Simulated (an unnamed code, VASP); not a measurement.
# TlCl: VASP beside the unnamed code

One calculation is typed for both programs; each brings its own data sets. How far apart do they land? The cell is taken from a series of runs on this material, whose earlier steps may have relaxed, scaled, displaced or heated it; both programs get it as it stands.

Calculated with the unnamed code; plane waves, with VASP 6.6.1 beside it; LDA.

**1. Starting point**

Symmetry: Cmcm, No. 63, orthorhombic system. Conventional cell: a = 4.094 Å, b = 11.586 Å, c = 4.569 Å, α = 90.00°, β = 90.00°, γ = 90.00°. Tl has 5 Cl at 2.90 to 3.09 Å nearest. Nearest to Cl lie 5 Tl at 2.90 to 3.09 Å. Farther neighbours and most contacts between anions are not listed.

As a file:

```cif
data_structure
_symmetry_space_group_name_H-M 'P 1'
_symmetry_Int_Tables_number 1
_cell_length_a 6.1443
_cell_length_b 6.1443
_cell_length_c 4.5686
_cell_angle_alpha 90.000
_cell_angle_beta 90.000
_cell_angle_gamma 141.075
_cell_volume 108.37
loop_
_atom_site_label
_atom_site_type_symbol
_atom_site_fract_x
_atom_site_fract_y
_atom_site_fract_z
_atom_site_occupancy
Tl1 Tl 0.39122 0.60878 0.75000 1
Tl2 Tl 0.60878 0.39122 0.25000 1
Cl3 Cl 0.85885 0.14115 0.25000 1
Cl4 Cl 0.14115 0.85885 0.75000 1
```

**2. VASP: zone-centre phonons, LDA**

Second derivatives magnify differences that forces hide, and they need a tight electronic threshold.

Lines of VASP's logs that name or quote its potential files are left out.

Contents of INCAR:

```
SYSTEM = TlCl
PREC = Accurate
ENCUT = 500
EDIFF = 1E-08
NELM = 120
ISMEAR = -1
SIGMA = 0.1
LREAL = .FALSE.
ALGO = Normal
GGA = CA
NELECT = 40.16
NBANDS = 26
LORBIT = 11
LWAVE = .FALSE.
LCHARG = .FALSE.
ISIF = 2
IBRION = 8
LASPH = .TRUE.
GGA_COMPAT = .FALSE.
KPAR = 2
```

Contents of POSCAR:

```
TlCl
1.0
    2.0471888597     -5.7932056282      0.0000000000
    2.0471888597      5.7932056282      0.0000000000
    0.0000000000      0.0000000000      4.5686214290
Tl Cl
2 2
Direct
    0.3912232107      0.6087767893      0.7500000000
    0.6087767893      0.3912232107      0.2500000000
    0.8588454324      0.1411545676      0.2500000000
    0.1411545676      0.8588454324      0.7500000000
```

Contents of KPOINTS:

```
Automatic mesh
0
Gamma
10 10 8
0 0 0
```

Potentials, in the order of the species: Tl_d and Cl (LDA family, release 64).

Command:

```sh
> mpirun -np 2 vasp_std
```

Numbers of over 12 decimals in the logs are rounded to 6 here.

The log of the run:

```text
[banner, memory and clock lines left out]
running    2 mpi-ranks, on    1 nodes
 distrk:  each k-point on    1 cores,    2 groups
 distr:  one band on    1 cores,    1 groups

 POSCAR found type information on POSCAR TlCl
 POSCAR found :  2 types and       4 ions
 LDA part: xc-table for (Slater(with rela. corr.)+CA(PZ))
 , standard interpolation
 POSCAR, INCAR and KPOINTS ok, starting setup
 FFT: planning ... GRIDC
 FFT: planning ... GRID_SOFT
 FFT: planning ... GRID
 WAVECAR not read
 entering main loop
       N       E                     dE             d eps       ncg     rms          rms(c)
DAV:   1     0.236827955716E+03    0.23683E+03   -0.20130E+04  8076   0.136E+03
DAV:   2    -0.951908837937E+00   -0.23778E+03   -0.23320E+03  9850   0.294E+02
DAV:   3    -0.135240529763E+02   -0.12572E+02   -0.12502E+02  9080   0.594E+01
DAV:   4    -0.136677951592E+02   -0.14374E+00   -0.14352E+00  8876   0.714E+00
DAV:   5    -0.136699072559E+02   -0.21121E-02   -0.21120E-02  9024   0.902E-01BRMIX: very serious problems
 the old and the new charge density differ
 old charge density:    40.00000 new   40.16000
BRMIX: very serious problems
 the old and the new charge density differ
 old charge density:    40.00000 new   40.16000
    0.711E+00
DAV:   6    -0.131824833056E+02    0.48742E+00   -0.10048E+00  8466   0.503E+00    0.457E+00
DAV:   7    -0.131612833549E+02    0.21200E-01   -0.26916E-01  8438   0.224E+00    0.189E+00
DAV:   8    -0.131568828686E+02    0.44005E-02   -0.38806E-02  8344   0.112E+00    0.219E-01
DAV:   9    -0.131556981823E+02    0.11847E-02   -0.47554E-03  9108   0.396E-01    0.607E-02
DAV:  10    -0.131557505599E+02   -0.52378E-04   -0.47359E-04  8368   0.963E-02    0.311E-02
DAV:  11    -0.131557620456E+02   -0.11486E-04   -0.29333E-05  9196   0.312E-02    0.139E-02
DAV:  12    -0.131557618021E+02    0.24358E-06   -0.33111E-06  8654   0.792E-03    0.427E-03
DAV:  13    -0.131557618208E+02   -0.18718E-07   -0.13951E-07  8466   0.215E-03    0.145E-03
DAV:  14    -0.131557618336E+02   -0.12840E-07   -0.21151E-08  6920   0.865E-04    0.314E-04
DAV:  15    -0.131557618348E+02   -0.11482E-08   -0.19467E-09  4150   0.279E-04
   1 F= -.13155762E+02 E0= -.13146484E+02  d E =-.185561E-01
 Linear response reoptimize wavefunctions to high precision
DAV:   1    -0.131557618348E+02    0.14552E-10   -0.63144E-10  4240   0.158E-04
 Linear response DOF=           6
 Linear response progress:
  Degree of freedom:   1/  6
       N       E                     dE             d eps       ncg     rms          rms(c)
RMM:   1    -0.339612703006E+00   -0.33961E+00   -0.23966E-01 22622   0.319E+00
RMM:   2    -0.340750310424E+00   -0.11376E-02   -0.28904E-03 20594   0.366E-01    0.419E-02
RMM:   3    -0.340511273830E+00    0.23904E-03   -0.48630E-05 24173   0.454E-02    0.239E-02
RMM:   4    -0.340242222276E+00    0.26905E-03   -0.11770E-05 23916   0.166E-02    0.476E-03
RMM:   5    -0.340250781221E+00   -0.85589E-05   -0.35545E-07 23884   0.293E-03    0.227E-03
RMM:   6    -0.340257402165E+00   -0.66209E-05   -0.19570E-07 23848   0.207E-03    0.335E-04
RMM:   7    -0.340257806311E+00   -0.40415E-06   -0.12243E-08 24655   0.368E-04    0.187E-04
RMM:   8    -0.340258850442E+00   -0.10441E-05   -0.98955E-09 24317   0.142E-04    0.168E-05
RMM:   9    -0.340258806993E+00    0.43449E-07   -0.65841E-09 24830   0.320E-05    0.819E-06
RMM:  10    -0.340258767435E+00    0.39558E-07   -0.42447E-09 24523   0.136E-05    0.121E-06
RMM:  11    -0.340258766063E+00    0.13721E-08   -0.16493E-09 20036   0.616E-06    0.657E-07
 first order change of Fermi-energy   0.14649E-04
 force on displaced ion       1 direction 1 :  -0.901  -0.000   0.000
 Linear response progress:
  Degree of freedom:   2/  6
       N       E                     dE             d eps       ncg     rms          rms(c)
RMM:   1    -0.350704082666E+00   -0.35070E+00   -0.23711E-01 13726   0.321E+00
RMM:   2    -0.351430616085E+00   -0.72653E-03   -0.30460E-03 12220   0.375E-01    0.846E-02
RMM:   3    -0.351166697912E+00    0.26392E-03   -0.86193E-05 14372   0.540E-02    0.495E-02
RMM:   4    -0.350921864295E+00    0.24483E-03   -0.23761E-05 14388   0.220E-02    0.123E-02
RMM:   5    -0.350908238962E+00    0.13625E-04    0.98608E-09 14505   0.550E-03    0.257E-03
RMM:   6    -0.350921204827E+00   -0.12966E-04    0.23736E-07 14385   0.210E-03    0.783E-04
RMM:   7    -0.350924419403E+00   -0.32146E-05    0.21940E-08 14630   0.517E-04    0.271E-04
RMM:   8    -0.350925821874E+00   -0.14025E-05   -0.15301E-08 14625   0.151E-04    0.537E-05
RMM:   9    -0.350926091787E+00   -0.26991E-06   -0.31264E-09 14661   0.537E-05    0.209E-05
RMM:  10    -0.350926178181E+00   -0.86394E-07    0.20295E-09 14676   0.211E-05    0.523E-06
RMM:  11    -0.350926178921E+00   -0.74058E-09    0.97673E-10 13128   0.831E-06    0.203E-06
 first order change of Fermi-energy   0.29420E+00
 force on displaced ion       1 direction 2 :   0.000  -2.347   0.000
 Linear response progress:
  Degree of freedom:   3/  6
       N       E                     dE             d eps       ncg     rms          rms(c)
RMM:   1    -0.344200441128E+00   -0.34420E+00   -0.23863E-01 19924   0.321E+00
RMM:   2    -0.344927986603E+00   -0.72755E-03   -0.30380E-03 17830   0.373E-01    0.577E-02
RMM:   3    -0.344644587305E+00    0.28340E-03   -0.52200E-05 21166   0.478E-02    0.334E-02
RMM:   4    -0.344338337738E+00    0.30625E-03   -0.11879E-05 21059   0.201E-02    0.624E-03
RMM:   5    -0.344353049966E+00   -0.14712E-04   -0.14225E-06 20715   0.420E-03    0.195E-03
RMM:   6    -0.344360042831E+00   -0.69929E-05   -0.91610E-07 21075   0.189E-03    0.416E-04
RMM:   7    -0.344360673543E+00   -0.63071E-06   -0.14676E-07 21530   0.409E-04    0.172E-04
RMM:   8    -0.344361601118E+00   -0.92758E-06   -0.29545E-08 21599   0.101E-04    0.452E-05
RMM:   9    -0.344361582374E+00    0.18745E-07    0.17963E-09 21516   0.551E-05    0.958E-06
RMM:  10    -0.344361587275E+00   -0.49008E-08   -0.34416E-09 21526   0.180E-05    0.228E-06
 first order change of Fermi-energy  -0.22635E-04
 force on displaced ion       1 direction 3 :   0.000   0.001  -1.580
 Linear response progress:
  Degree of freedom:   4/  6
       N       E                     dE             d eps       ncg     rms          rms(c)
RMM:   1    -0.193517043340E+00   -0.19352E+00    0.30028E-02 29070   0.188E+00
RMM:   2    -0.191891402620E+00    0.16256E-02   -0.32064E-03 20528   0.240E-01    0.568E-02
RMM:   3    -0.192271522628E+00   -0.38012E-03   -0.89977E-05 20500   0.409E-02    0.313E-02
RMM:   4    -0.192677695499E+00   -0.40617E-03   -0.49248E-05 19547   0.262E-02    0.758E-03
RMM:   5    -0.192606302380E+00    0.71393E-04   -0.30558E-06 21484   0.705E-03    0.137E-03
RMM:   6    -0.192631584306E+00   -0.25282E-04   -0.23229E-07 21685   0.170E-03    0.537E-04
RMM:   7    -0.192631321913E+00    0.26239E-06   -0.12999E-08 22081   0.362E-04    0.249E-04
RMM:   8    -0.192632499749E+00   -0.11778E-05   -0.11101E-08 21603   0.183E-04    0.329E-05
RMM:   9    -0.192632096798E+00    0.40295E-06   -0.82176E-09 22559   0.580E-05    0.109E-05
RMM:  10    -0.192632269618E+00   -0.17282E-06   -0.86369E-09 22473   0.209E-05    0.435E-06
RMM:  11    -0.192632198368E+00    0.71250E-07    0.22253E-08 19900   0.121E-05    0.557E-07
RMM:  12    -0.192632202747E+00   -0.43782E-08   -0.49739E-08 14023   0.832E-06    0.208E-07
 first order change of Fermi-energy  -0.40246E-04
 force on displaced ion       3 direction 1 :  -1.260   0.004   0.000
 Linear response progress:
  Degree of freedom:   5/  6
       N       E                     dE             d eps       ncg     rms          rms(c)
RMM:   1    -0.205170062607E+00   -0.20517E+00    0.35789E-02 17914   0.190E+00
RMM:   2    -0.203452735680E+00    0.17173E-02   -0.32590E-03 12219   0.246E-01    0.788E-02
RMM:   3    -0.203822559338E+00   -0.36982E-03   -0.10326E-04 12347   0.438E-02    0.449E-02
RMM:   4    -0.204199774615E+00   -0.37722E-03   -0.59416E-05 12100   0.283E-02    0.894E-03
RMM:   5    -0.204156613853E+00    0.43161E-04   -0.24642E-06 12885   0.673E-03    0.373E-03
RMM:   6    -0.204147303679E+00    0.93102E-05   -0.26433E-07 12874   0.193E-03    0.115E-03
RMM:   7    -0.204155830462E+00   -0.85268E-05   -0.58603E-08 12541   0.745E-04    0.291E-04
RMM:   8    -0.204152946258E+00    0.28842E-05   -0.10790E-08 12918   0.225E-04    0.653E-05
RMM:   9    -0.204153027298E+00   -0.81040E-07   -0.37129E-09 13314   0.784E-05    0.316E-05
RMM:  10    -0.204153151402E+00   -0.12410E-06   -0.10007E-08 13617   0.221E-05    0.120E-05
RMM:  11    -0.204153118520E+00    0.32881E-07    0.20249E-08 13410   0.141E-05    0.148E-06
RMM:  12    -0.204153136952E+00   -0.18432E-07   -0.17839E-08 11378   0.876E-06    0.980E-07
RMM:  13    -0.204153127813E+00    0.91385E-08    0.79898E-09  7360   0.748E-06    0.210E-07
 first order change of Fermi-energy   0.17977E+00
 force on displaced ion       3 direction 2 :   0.000  -1.503   0.000
 Linear response progress:
  Degree of freedom:   6/  6
       N       E                     dE             d eps       ncg     rms          rms(c)
RMM:   1    -0.198019658664E+00   -0.19802E+00    0.35266E-02 26066   0.189E+00
RMM:   2    -0.196359619396E+00    0.16600E-02   -0.32232E-03 17971   0.244E-01    0.653E-02
RMM:   3    -0.196752304507E+00   -0.39269E-03   -0.90679E-05 17998   0.429E-02    0.357E-02
RMM:   4    -0.197159889415E+00   -0.40758E-03   -0.55569E-05 17254   0.281E-02    0.794E-03
RMM:   5    -0.197081795744E+00    0.78094E-04   -0.37815E-06 18679   0.796E-03    0.156E-03
RMM:   6    -0.197110705271E+00   -0.28910E-04   -0.36688E-07 18302   0.199E-03    0.699E-04
RMM:   7    -0.197110919838E+00   -0.21457E-06   -0.27567E-08 19226   0.490E-04    0.325E-04
RMM:   8    -0.197112174094E+00   -0.12543E-05   -0.69653E-09 19116   0.199E-04    0.467E-05
RMM:   9    -0.197112471686E+00   -0.29759E-06   -0.14163E-09 19593   0.733E-05    0.148E-05
RMM:  10    -0.197112266937E+00    0.20475E-06   -0.27971E-09 19038   0.203E-05    0.379E-06
RMM:  11    -0.197112326914E+00   -0.59976E-07   -0.32330E-08 17813   0.969E-06    0.772E-07
RMM:  12    -0.197112321514E+00    0.53997E-08    0.92393E-09 12934   0.616E-06    0.274E-07
 first order change of Fermi-energy   0.37067E-04
 force on displaced ion       3 direction 3 :   0.000  -0.001  -1.166
 Linear response finished
```

Hardware: 2 MPI ranks of Intel Xeon Platinum 8175M at 2.50GHz (Skylake/Cascade Lake), shared host.

OUTCAR, selected parts (step 2):

```text
NELECT = 40.16

 ion  position               nearest neighbor table
   1  0.391  0.609  0.750-   4 2.90   3 3.09   3 3.09   3 3.09   3 3.09   2 3.40   2 3.40
   2  0.609  0.391  0.250-   3 2.90   4 3.09   4 3.09   4 3.09   4 3.09   1 3.40   1 3.40
   3  0.859  0.141  0.250-   2 2.90   1 3.09   1 3.09   1 3.09   1 3.09
   4  0.141  0.859  0.750-   1 2.90   2 3.09   2 3.09   2 3.09   2 3.09

  LATTYP: Found a base centered orthorhombic cell.
 ALAT       =     4.0943777194
 B/A-ratio  =     2.8298344829
 C/A-ratio  =     1.1158280310

 Subroutine GETGRP returns: Found  8 space group operations
 (whereof  4 operations were pure point group operations)

The static configuration has the point symmetry C_2h.
 The point group associated with its full space group is D_2h.

 Found    155 irreducible k-points:

   k-points           NKPTS =    155   k-points in BZ     NKDIM =    155   number of bands    NBANDS=     26

   dimension x,y,z NGX =    48 NGY =   48 NGZ =   36
   dimension x,y,z NGXF=    96 NGYF=   96 NGZF=   72

   ENCUT  =  500.0 eV  36.75 Ry    6.06 a.u.  11.20 11.20  8.33*2*pi/ulx,y,z

 k-points in reciprocal lattice and weights: Automatic mesh
   0.00000000  0.00000000  0.00000000       0.001
   0.10000000  0.00000000  0.00000000       0.005
   0.20000000  0.00000000  0.00000000       0.005
   0.30000000  0.00000000  0.00000000       0.005
   0.40000000  0.00000000  0.00000000       0.005
   0.50000000  0.00000000  0.00000000       0.003
   0.10000000  0.10000000  0.00000000       0.003
   0.20000000  0.10000000  0.00000000       0.005
   0.30000000  0.10000000  0.00000000       0.005
[...]
-0.40000000  0.40000000  0.50000000       0.003
   0.50000000  0.50000000  0.50000000       0.001

 average (electrostatic) potential at core
       1 -84.9713       2 -84.9713       3 -95.3958       4 -95.3958

  Total        1.5364668      1.6582926      1.6923531      0.0000000      0.0000000      0.0000000
  in kB       22.7165174     24.5176995     25.0212805      0.0000000      0.0000000      0.0000000
  external PRESSURE =      24.0851658 kB  Pullay stress =       0.0000000 kB

  energy-cutoff  :      500.00
  volume of cell :      108.37
      direct lattice vectors                 reciprocal lattice vectors
     2.047188860 -5.793205628  0.000000000     0.244237359 -0.086308001  0.000000000
     2.047188860  5.793205628  0.000000000     0.244237359  0.086308001  0.000000000
     0.000000000  0.000000000  4.568621429     0.000000000  0.000000000  0.218884409

 POSITION                                       TOTAL-FORCE (eV/Angst)
 -----------------------------------------------------------------------------------
      2.04719      1.26033      3.42647         0.000000     -0.055205      0.000000
      2.04719     -1.26033      1.14216         0.000000      0.055205      0.000000
      2.04719     -4.15773      1.14216         0.000000     -0.031753     -0.000000
      2.04719      4.15773      3.42647         0.000000      0.031753      0.000000
 -----------------------------------------------------------------------------------
    total drift:                                0.000000      0.000000     -0.000000

 Eigenvectors and eigenvalues of the dynamical matrix
 ----------------------------------------------------

   1 f  =    3.659468 THz    22.993116 2PiTHz  122.066714 cm-1    15.134337 meV
             X         Y         Z           dx          dy          dz
      2.047189  1.260333  3.426466     0.000000   -0.248696   -0.000000
      2.047189 -1.260333  1.142155     0.000000    0.248696    0.000000
      2.047189 -4.157731  1.142155    -0.000000   -0.661929    0.000000
      2.047189  4.157731  3.426466     0.000000    0.661929   -0.000000

   2 f  =    3.317799 THz    20.846347 2PiTHz  110.669870 cm-1    13.721309 meV
             X         Y         Z           dx          dy          dz
      2.047189  1.260333  3.426466    -0.150854    0.000000   -0.000000
      2.047189 -1.260333  1.142155     0.150854    0.000000    0.000000
      2.047189 -4.157731  1.142155     0.690828   -0.000000    0.000000
      2.047189  4.157731  3.426466    -0.690828   -0.000000   -0.000000

   3 f  =    3.237713 THz    20.343149 2PiTHz  107.998470 cm-1    13.390098 meV
             X         Y         Z           dx          dy          dz
      2.047189  1.260333  3.426466    -0.000000    0.000000    0.243889
      2.047189 -1.260333  1.142155     0.000000    0.000000   -0.243889
      2.047189 -4.157731  1.142155     0.000000   -0.000000   -0.663716
      2.047189  4.157731  3.426466    -0.000000   -0.000000    0.663716

   4 f  =    3.184418 THz    20.008288 2PiTHz  106.220750 cm-1    13.169689 meV
             X         Y         Z           dx          dy          dz
      2.047189  1.260333  3.426466     0.000000    0.271772   -0.000000
      2.047189 -1.260333  1.142155    -0.000000    0.271772    0.000000
      2.047189 -4.157731  1.142155    -0.000000   -0.652794    0.000000
      2.047189  4.157731  3.426466     0.000000   -0.652794   -0.000000

   5 f  =    2.834775 THz    17.811420 2PiTHz   94.557932 cm-1    11.723684 meV
             X         Y         Z           dx          dy          dz
      2.047189  1.260333  3.426466     0.272360    0.000000   -0.000000
      2.047189 -1.260333  1.142155     0.272360   -0.000000   -0.000000
      2.047189 -4.157731  1.142155    -0.652549   -0.000000    0.000000
      2.047189  4.157731  3.426466    -0.652549    0.000000    0.000000

   6 f  =    2.794370 THz    17.557546 2PiTHz   93.210160 cm-1    11.556582 meV
             X         Y         Z           dx          dy          dz
      2.047189  1.260333  3.426466     0.000000    0.000000    0.271875
      2.047189 -1.260333  1.142155     0.000000   -0.000000    0.271875
      2.047189 -4.157731  1.142155    -0.000000    0.000000   -0.652751
      2.047189  4.157731  3.426466    -0.000000    0.000000   -0.652751

   7 f  =    1.675231 THz    10.525788 2PiTHz   55.879695 cm-1     6.928196 meV
             X         Y         Z           dx          dy          dz
      2.047189  1.260333  3.426466    -0.000000   -0.661929    0.000000
      2.047189 -1.260333  1.142155    -0.000000    0.661929   -0.000000
      2.047189 -4.157731  1.142155    -0.000000    0.248696   -0.000000
      2.047189  4.157731  3.426466    -0.000000   -0.248696   -0.000000

   8 f  =    1.250053 THz     7.854314 2PiTHz   41.697274 cm-1     5.169801 meV
             X         Y         Z           dx          dy          dz
      2.047189  1.260333  3.426466     0.000000   -0.000000   -0.663716
      2.047189 -1.260333  1.142155     0.000000    0.000000    0.663716
      2.047189 -4.157731  1.142155    -0.000000    0.000000   -0.243889
      2.047189  4.157731  3.426466    -0.000000   -0.000000    0.243889

   9 f  =    0.695566 THz     4.370372 2PiTHz   23.201594 cm-1     2.876630 meV
             X         Y         Z           dx          dy          dz
      2.047189  1.260333  3.426466    -0.690828    0.000000    0.000000
      2.047189 -1.260333  1.142155     0.690828    0.000000    0.000000
      2.047189 -4.157731  1.142155    -0.150854    0.000000    0.000000
      2.047189  4.157731  3.426466     0.150854    0.000000    0.000000

  10 f/i=    0.000032 THz     0.000200 2PiTHz    0.001062 cm-1     0.000132 meV
             X         Y         Z           dx          dy          dz
      2.047189  1.260333  3.426466     0.000000    0.000000    0.652751
      2.047189 -1.260333  1.142155     0.000000    0.000000    0.652751
      2.047189 -4.157731  1.142155     0.000000    0.000000    0.271875
      2.047189  4.157731  3.426466     0.000000    0.000000    0.271875

  11 f/i=    0.000465 THz     0.002921 2PiTHz    0.015509 cm-1     0.001923 meV
             X         Y         Z           dx          dy          dz
      2.047189  1.260333  3.426466     0.000000   -0.652794    0.000000
      2.047189 -1.260333  1.142155     0.000000   -0.652794    0.000000
      2.047189 -4.157731  1.142155     0.000000   -0.271772    0.000000
      2.047189  4.157731  3.426466     0.000000   -0.271772    0.000000

  12 f/i=    0.002142 THz     0.013456 2PiTHz    0.071438 cm-1     0.008857 meV
             X         Y         Z           dx          dy          dz
      2.047189  1.260333  3.426466     0.652549    0.000000   -0.000000
      2.047189 -1.260333  1.142155     0.652549    0.000000   -0.000000
      2.047189 -4.157731  1.142155     0.272360    0.000000   -0.000000
      2.047189  4.157731  3.426466     0.272360    0.000000   -0.000000

 ELASTIC MODULI CONTR FROM IONIC RELAXATION (kBar)
 Direction    XX          YY          ZZ          XY          YZ          ZX
 --------------------------------------------------------------------------------
 XX         -68.8694     30.2828    -57.9404     -0.0000      0.0000      0.0000
 YY          30.2828   -205.7037     36.9956      0.0000     -0.0000      0.0000
 ZZ         -57.9404     36.9956    -49.4353     -0.0000      0.0000      0.0000
 XY          -0.0000      0.0000     -0.0000    -16.9373      0.0000      0.0000
 YZ           0.0000     -0.0000      0.0000      0.0000     -8.2946      0.0000
 ZX           0.0000      0.0000      0.0000      0.0000      0.0000      0.0000
 --------------------------------------------------------------------------------
```

The cell is charged against a uniform background.

(Continued in part 2 of 2.)

[Lines on the potential files, build, host, timing and source positions are cut from VASP's logs without a mark.]

[Logs are printed without paths, hosts, clocks, repeated set-up lines and the standing remarks that a program may print on its own settings, such as how far it seeks lower states.]

[Hosts, paths, dates, database ids (printed as entryN), source tags and the programs' standing remarks are cut or masked in the printed files.]

[VASP runs that did not converge can be left out without a line of their own.]
